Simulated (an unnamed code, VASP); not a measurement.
# V4GaS8: VASP beside the unnamed code

Wanted: the spread between two codes on one cell, functional and k mesh. The cell is taken from a series of runs on this material, whose earlier steps may have relaxed or scaled it; both programs get it as it stands.

Main program and level: unnamed code; plane waves, with VASP 6.6.1 beside it; single point at PBE.

## Step 1: Starting point

It takes space group F-43m (No. 216, cubic). The conventional cell has a = 9.661 Å, b = 9.661 Å, c = 9.661 Å, α = 90.00°, β = 90.00°, γ = 90.00°. Nearest to Ga lie 4 S at 2.27 Å. Nearest to V lie 6 S at 2.30 to 2.53 Å. Nearest to S lie 1 Ga at 2.27 Å and 3 V at 2.53 Å. Nearest to S lie 3 V at 2.30 Å. Farther neighbours and most contacts between anions are not listed.

## Step 2: unnamed code: single point, PBE

The unnamed code runs on its default PAW (the set named soft_2) files.

With cell and atoms fixed, the geometry can't cause a difference; cores, projectors, grids and the points listed under the comparison can.

input.yaml

```yaml
crystal:
  lattice:
    - [0.0, 4.8305, 4.8305]
    - [4.8305, 0.0, 4.8305]
    - [4.8305, 4.8305, 0.0]
  atoms:
    - { symbol: Ga, position: [0.0, 0.0, 0.0] }
    - { symbol: V, position: [0.818, 0.394, 0.394], spin: 2.0 }
    - { symbol: V, position: [0.394, 0.394, 0.394], spin: -2.0 }
    - { symbol: V, position: [0.394, 0.394, 0.818], spin: 2.0 }
    - { symbol: V, position: [0.394, 0.818, 0.394], spin: -2.0 }
    - { symbol: S, position: [0.5926, 0.1358, 0.1358] }
    - { symbol: S, position: [0.1358, 0.1358, 0.1358] }
    - { symbol: S, position: [0.1358, 0.1358, 0.5926] }
    - { symbol: S, position: [0.1358, 0.5926, 0.1358] }
    - { symbol: S, position: [0.1121, 0.6293, 0.6293] }
    - { symbol: S, position: [0.6293, 0.6293, 0.6293] }
    - { symbol: S, position: [0.6293, 0.6293, 0.1121] }
    - { symbol: S, position: [0.6293, 0.1121, 0.6293] }
hamiltonian:
  xc: pbe
  pseudopotentials: { kind: paw }
magnetization:
  spin_polarized: true
kpoints:
  mp_grid: { grid: [4, 4, 4] }
  band_path:
    path:
      - [0.0, 0.0, 0.0]
      - [0.14286, 0.0, 0.14286]
      - [0.35714, 0.0, 0.35714]
      - [0.5, 0.0, 0.5]
      - [0.5, 0.07143, 0.57143]
      - [0.5, 0.17857, 0.67857]
      - [0.5, 0.25, 0.75]
      - [0.44643, 0.30357, 0.75]
      - [0.41071, 0.33929, 0.75]
      - [0.375, 0.375, 0.75]
      - [0.21429, 0.21429, 0.42857]
      - [0.10714, 0.10714, 0.21429]
      - [0.0, 0.0, 0.0]
      - [0.21429, 0.21429, 0.21429]
      - [0.42857, 0.42857, 0.42857]
      - [0.5, 0.5, 0.5]
      - [0.55357, 0.39286, 0.55357]
      - [0.60714, 0.28571, 0.60714]
      - [0.60714, 0.25, 0.64286]
      - [0.57143, 0.25, 0.67857]
      - [0.51786, 0.25, 0.73214]
      - [0.5, 0.28571, 0.71429]
      - [0.5, 0.35714, 0.64286]
      - [0.5, 0.46429, 0.53571]
      - [0.48214, 0.48214, 0.53571]
      - [0.42857, 0.42857, 0.64286]
      - [0.39286, 0.39286, 0.71429]
      - [0.60714, 0.21429, 0.60714]
      - [0.55357, 0.10714, 0.55357]
      - [0.5, 0.0, 0.5]
    npoints: 1
scf:
  occupations: { method: gaussian, width: 0.03 }
  n_extra_bands: 18
output:
  forces: true
  stress: true
  eigenvalues: true
```

On the command line:

```console
$ dft run input.yaml --threads 4 --pin off --max-ram 9216MiB --backend cpu --events-out ev --progress --plain --runs-dir out
```

Numbers of over 12 decimals in the logs are rounded to 6 here.

The program printed:

```text
scf.n_extra_bands = 18 over 57 filled bands (N_el = 113.0): the run solves 75 bands
Engine: dft, aarch64-unknown-linux-gnu
Pseudopotentials: kind: paw
Pseudopotential: Ga, paw, valence charge 13, recommended cutoff 420 eV (normal), Ga.paw
Pseudopotential: V, paw, valence charge 13, recommended cutoff 420 eV (normal), V.paw
Pseudopotential: S, paw, valence charge 6, recommended cutoff 420 eV (normal), S.paw
Functional definition: PBE
  parameter kappa = 0.804
  parameter beta = 0.066725
  exchange = pbe_x(kappa = kappa, mu = beta*pi^2/3)
  correlation = pbe_c(beta = beta)
Crystal: 13 atoms, lattice volume = 225.427 Å³
Basis set: ecut = 420 eV, 4477 PW (Γ), exchange–correlation on 96×96×96 points (8 copies of the dense FFT grid, shifted against one another)
Bands: 75, of which v1, the nominal top of the filled ones, is band 57 counted from 1 (56 counted from 0)
Symmetry: 4 space group operations
Space group: Imm2 (ITA 44), of the structure as read, at distance tolerance 6.1e-5 Å
Magnetic group: BNS 119.318 (UNI 978), of the structure as read, at distance tolerance 6.1e-5 Å
k-points: 18 of 64 (time reversal used)
Non-local potential: Ga, projectors of the file, l = 0: 2, l = 1: 2, l = 2: 3, l = 3: 1
Non-local potential: V, projectors of the file, l = 0: 3, l = 1: 2, l = 2: 3, l = 3: 1
Non-local potential: S, projectors of the file, l = 0: 2, l = 1: 2, l = 2: 2
PAW form: soft (Blöchl's): semilocal exchange-correlation on the pseudo side does not see the compensation charge
PAW one-centre angular grid: Ga, 590 points (default); XC on 64 Gauss nodes
PAW one-centre angular grid: V, 590 points (default); XC on 64 Gauss nodes
PAW one-centre angular grid: S, 110 points (default); XC on 64 Gauss nodes
Initial density: superposition of atomic densities (chi_scale 0.1, normalization cell, long waves kept (reshape's long-wave potential 0.02 eV rms))
Starting moments: Σ|m| = 8 μB on 4 of 13 sites
Starting magnetic order: altermagnet, d-wave, planar spin-momentum locking; spin-degenerate planes through Γ normal to [1 -1 -1], [1 1 -1] of the run's lattice
Initial wavefunctions: pseudopotential atomic-orbital guess
Functional: x = pbe(κ = 0.804, μ = 0.219515), c = pbe(β = 0.066725)
SCF iter   1: F=—  HF=-22665.531851 eV  |F-HF|=—  |Δ(HF+E_count)|=         —  Δρ=5.62e-2 (↑5.62e-2 ↓5.62e-2)  dr2=1.10e1  dr2_m=5.15e0  M=-0.001 μB ∫|m|=2.728 μB  β_m=0.30  ethr=3.10e-3  ⟨swp⟩=6.0  Hψ=10053  notcnv=0  defer=70
Mixer restart at iter 1: flushing history
preconditioner: auto → Kerker (q_TF=auto, 2.432 Å⁻¹)  [metal: Δε(μ)=0.034 eV  Ē_g=8.881 eV  σ=0.030 eV  W_gap=0.49  n_scr=58 (ndim 8)  ℏωp=22.3 eV  f_vac=0.000  D(μ)=5.52/eV (n_scr^D=26)]
spin=Collinear: Kerker preconditioning applied to the charge; magnetization (m = ρ↑ − ρ↓) channel mixes plain (no charge-response kernel on spin).
SCF iter   2: F=—  HF=-22662.591046 eV  |F-HF|=—  |Δ(HF+E_count)|=    2.94e0  Δρ=3.61e-2 (↑3.61e-2 ↓3.61e-2)  dr2=7.56e0  dr2_m=2.10e0  M=-0.000 μB ∫|m|=3.053 μB  β_m=0.56  ethr=3.10e-3  ⟨swp⟩=3.0  Hψ=4512  notcnv=0  defer=458
preconditioner: auto → Resta (q_TF=auto, 2.432 Å⁻¹)  ε∞=7.5  [insulator: Δε(μ)=0.043 eV  Ē_g=8.732 eV  σ=0.030 eV  W_gap=0.52  n_scr=58 (ndim 8)  ℏωp=22.3 eV  f_vac=0.000  D(μ)=6.38/eV (n_scr^D=58)  ε∞_Penn≈7.5]
spin=Collinear: Resta preconditioning applied to the charge; magnetization (m = ρ↑ − ρ↓) channel mixes plain (no charge-response kernel on spin).
SCF iter   3: F=—  HF=-22661.524471 eV  |F-HF|=—  |Δ(HF+E_count)|=    1.07e0  Δρ=1.02e-2 (↑1.02e-2 ↓1.02e-2)  dr2=1.24e0  dr2_m=1.20e-1  M=0.000 μB ∫|m|=3.077 μB  β_m=0.64  ethr=3.10e-3  ⟨swp⟩=2.8  Hψ=3946  notcnv=0  defer=458
SCF iter   4: F=—  HF=-22661.103021 eV  |F-HF|=—  |Δ(HF+E_count)|=   4.21e-1  Δρ=2.82e-3 (↑2.82e-3 ↓2.82e-3)  dr2=8.32e-2  dr2_m=3.25e-3  M=0.000 μB ∫|m|=3.096 μB  β_m=0.80  ethr=1.10e-3  ⟨swp⟩=2.7  Hψ=4284  notcnv=0  defer=408
SCF iter   5: F=—  HF=-22661.158949 eV  |F-HF|=—  |Δ(HF+E_count)|=   5.59e-2  Δρ=1.55e-3 (↑1.55e-3 ↓1.55e-3)  dr2=2.54e-2  dr2_m=1.59e-4  M=0.000 μB ∫|m|=3.061 μB  β_m=0.85  ethr=7.36e-5  ⟨swp⟩=2.0  Hψ=4416  notcnv=0  defer=408
SCF iter   6: F=—  HF=-22661.165994 eV  |F-HF|=—  |Δ(HF+E_count)|=   7.04e-3  Δρ=5.95e-4 (↑5.95e-4 ↓5.95e-4)  dr2=2.94e-3  dr2_m=2.85e-5  M=0.000 μB ∫|m|=3.077 μB  β_m=0.75  ethr=2.25e-5  ⟨swp⟩=2.0  Hψ=4416  notcnv=0  defer=408
SCF iter   7: F=—  HF=-22661.164817 eV  |F-HF|=—  |Δ(HF+E_count)|=   1.18e-3  Δρ=4.60e-4 (↑4.60e-4 ↓4.59e-4)  dr2=2.30e-3  dr2_m=2.70e-5  M=0.000 μB ∫|m|=3.086 μB  β_m=0.82  ethr=2.60e-6  ⟨swp⟩=2.0  Hψ=4766  notcnv=0  defer=408
SCF iter   8: F=—  HF=-22661.165687 eV  |F-HF|=—  |Δ(HF+E_count)|=   8.70e-4  Δρ=1.07e-4 (↑1.07e-4 ↓1.06e-4)  dr2=1.17e-4  dr2_m=4.39e-6  M=0.000 μB ∫|m|=3.080 μB  β_m=0.91  ethr=2.04e-6  ⟨swp⟩=2.0  Hψ=4300  notcnv=0  defer=408
[...]
SCF iter   7: F=—  HF=-22661.182442 eV  |F-HF|=—  |Δ(HF+E_count)|=   2.32e-7  Δρ=6.10e-6 (↑5.77e-6 ↓6.10e-6)  dr2=4.88e-7  dr2_m=8.48e-9  M=0.961 μB ∫|m|=3.272 μB  ethr=3.80e-9  ⟨swp⟩=1.0  Hψ=11555  notcnv=0
SCF iter   8: F=—  HF=-22661.182442 eV  |F-HF|=—  |Δ(HF+E_count)|=   1.46e-8  Δρ=2.78e-6 (↑2.07e-6 ↓2.78e-6)  dr2=6.34e-8  dr2_m=2.63e-9  M=0.961 μB ∫|m|=3.272 μB  ethr=8.85e-11  ⟨swp⟩=1.0  Hψ=11088  notcnv=0
SCF iter   9: F=—  HF=-22661.182442 eV  |F-HF|=—  |Δ(HF+E_count)|=   2.15e-8  Δρ=2.01e-6 (↑1.15e-6 ↓2.01e-6)  dr2=4.18e-8  dr2_m=7.71e-10  M=0.961 μB ∫|m|=3.272 μB  ethr=6.61e-11  ⟨swp⟩=1.0  Hψ=14714  notcnv=0
SCF iter  10: F=-22661.182442 eV  HF=-22661.182442 eV  |F-HF|=1.92e-9  |Δ(HF+E_count)|=  3.24e-10  Δρ=6.25e-7 (↑6.25e-7 ↓3.30e-7)  dr2=2.23e-9  dr2_m=2.28e-10  M=0.961 μB ∫|m|=3.272 μB  ethr=4.07e-11  ⟨swp⟩=1.0  Hψ=11088  notcnv=0
SCF iter  11: F=-22661.182442 eV  HF=-22661.182442 eV  |F-HF|=1.93e-9  |Δ(HF+E_count)|=  7.28e-12  Δρ=6.26e-7 (↑6.26e-7 ↓3.31e-7)  dr2=2.24e-9  dr2_m=2.29e-10  M=0.961 μB ∫|m|=3.272 μB  ethr=1.97e-12  ⟨swp⟩=1.0  Hψ=14657  notcnv=0
SCF 7 converged in 11 iterations: F = -22661.182442 eV  dr2 = 2.24e-9
iter 1 solved again at ethr=1.99e-12 eV; its pass at ethr=3.10e-3 eV (dr2=2.25e-9 eV) is discarded
SCF iter   1: F=—  HF=-22661.182442 eV  |F-HF|=—  |Δ(HF+E_count)|=         —  Δρ=6.26e-7 (↑6.26e-7 ↓3.31e-7)  dr2=2.24e-9  dr2_m=2.30e-10  M=0.961 μB ∫|m|=3.272 μB  β_m=0.30  ethr=1.99e-12  ⟨swp⟩=3.4  Hψ=18395  notcnv=0  defer=7
preconditioner: auto → Resta (q_TF=auto, 2.432 Å⁻¹)  ε∞=7.5  [insulator: Δε(μ)=0.045 eV  Ē_g=8.751 eV  σ=0.030 eV  W_gap=0.72  n_scr=58 (ndim 8)  ℏωp=22.3 eV  f_vac=0.010  D(μ)=2.35/eV (n_scr^D=14)  ε∞_Penn≈7.5]
spin=Collinear: Resta preconditioning applied to the charge; magnetization (m = ρ↑ − ρ↓) channel mixes plain (no charge-response kernel on spin).
SCF iter   2: F=-22661.182442 eV  HF=-22661.182442 eV  |F-HF|=6.32e-9  |Δ(HF+E_count)|=  2.87e-10  Δρ=9.09e-7 (↑9.09e-7 ↓5.55e-7)  dr2=6.84e-9  dr2_m=2.65e-10  M=0.961 μB ∫|m|=3.272 μB  ethr=1.98e-12  ⟨swp⟩=5.4  Hψ=15703  notcnv=0
SCF 8 converged in 2 iterations: F = -22661.182442 eV  dr2 = 6.84e-9
WARN: the starting moments were not kept: 1 of 4 ended reversed and 3 kept their direction, counting a site from 0.1 of the cell's largest site moment. The largest reversed, site 4 (counted from 0, in the order of the report's site_moments_mub), started with -2.0 μB and closes at +3.3e-1 μB in its sphere. The starting moments cancel, and the net magnetisation is 9.7e-1 μB in size, over 0.1 of its absolute magnetisati [...]
NSCF: frozen V_eff on 30 k-points
SCF converged after 2 iterations
Stability not told: the SCF's own minimisation came to no verdict on its close; the lowest value that the minimisation read is 6.1e-2 (residual 1.3e-2): no lower mode is shown, and none is ruled out
Magnetization: 0.9606 μB (56.9803 up, 56.0197 down)
Absolute magnetization: 3.3046 μB (∫|ρ↑−ρ↓|, with the PAW one-centre terms)
Spin contamination: 0.8525 ħ² per cell (⟨S²⟩ above its minimum at these occupations)
Per-site moments (μB) at R_I (Å): [(0.00285774, 0.937360), (0.892471, 0.946859), (-0.696072, 0.946859), (0.335267, 0.946859), (0.334888, 0.946859), (-0.00627507, 0.937360), (-0.014858, 0.937360), (-0.00781061, 0.937360), (-0.00781483, 0.937360), (-0.018410, 0.946859), (-0.00615001, 0.946859), (-0.017903, 0.946859), (-0.017911, 0.946859)]
Free energy (F): -22661.182442 eV
Harris-Foulkes:  -22661.182442 eV  (|F-HF|=6.32e-9)
Internal energy: -22661.181383 eV  (E = F + TS)
E sigma→0 (E₀):  -22661.181912 eV
Entropy (-TS):   -0.001059 eV (-0.081 meV/atom)
Fermi energy:    9.343658 eV
--- Per-component energies (eV) ---
  E_band       = -921.484359
  E_kinetic    = 2318.008323
  E_local      = -9264.898227  (includes V_loc(G=0)·N_el)
  E_nonlocal   = 468.597517
  E_hartree    = 4110.014439
  E_xc         = -1369.576002
  E_vxc        = -1421.646914  (∫ρ·V_xc dr)
  E_paw        = -11242.318852  (= ΣΔE_a)
  E_vpaw       = -1241.574803  (= ΣTr[D̂ρ^β])
  E_aug_tail   = 0.000911  (compensation charges beyond the density's cutoff)
  E_ewald      = -7681.009491
  E_smearing   = -0.001059  (= −TS)
  E_closure    = -0.000000  (closes the sum)
  Σ components = -22661.182442   (vs F -22661.182442, Δ=0.00e0)
--- Forces (eV/Å), atoms counted from 1 ---
  atom   1  Ga    -0.03270928    -0.01785170    -0.01787115
  atom   2  V     -0.12535882    -0.12749908    -0.12743424
  atom   3  V      0.30237286     0.35850774     0.35861730
  atom   4  V     -0.31338726    -0.46489016     0.21214155
  atom   5  V     -0.31360026     0.21240632    -0.46504969
  atom   6  S      0.18918584    -0.19479902    -0.19478864
  atom   7  S      0.18608126     0.20581316     0.20582295
  atom   8  S     -0.16902623    -0.18454376     0.16983986
  atom   9  S     -0.16902100     0.16983155    -0.18452949
  atom  10  S      0.03942631     0.12475623     0.12481593
  atom  11  S     -0.15382854    -0.16523848    -0.16527018
  atom  12  S      0.27983905     0.08001243     0.00352675
  atom  13  S      0.27999430     0.00352556     0.08019888
  max |Σ_I F_I| component: 3.18e-5 eV/Å
--- Stress (GPa, compression-positive) ---
        0.286489      -0.467834      -0.468436
       -0.467836       0.526570       0.013315
       -0.468434       0.013315       0.526190
  P = ⅓ Tr σ = 0.4464 GPa (4.464 kbar)
--- Band table (eV; the first three rows and the last of 72) ---
  k-point 0 ↑: bands = [... 53 lower, 8.4007, 8.4274, 8.4610, 9.2641, 9.3805, 9.4003, 10.3098, 10.4753, ... 14 higher]
  k-point 1 ↑: bands = [... 53 lower, 8.2249, 8.6128, 8.6550, 9.3188, 9.4298, 9.5368, 10.2668, 10.3968, ... 14 higher]
  k-point 2 ↑: bands = [... 53 lower, 8.3892, 8.7473, 8.7773, 9.3066, 9.4138, 9.5726, 10.2917, 10.3839, ... 14 higher]
  k-point 35 ↓: bands = [... 53 lower, 8.5268, 8.8902, 9.0302, 9.6366, 9.6985, 9.7645, 10.5255, 10.5311, ... 14 higher]
```

The job ended after 31 min (4 threads of Arm Neoverse N1, shared host; peak memory 3 GiB).

[end of part 1 of 2]

[Lines on the potential files, build, host, timing and source positions are cut from VASP's logs without a mark.]

[Logs are printed without paths, hosts, clocks, repeated set-up lines and the standing remarks that a program may print on its own settings, such as how far it seeks lower states.]

[Hosts, paths, dates, database ids (printed as entryN), source tags and the programs' standing remarks are cut or masked in the printed files.]
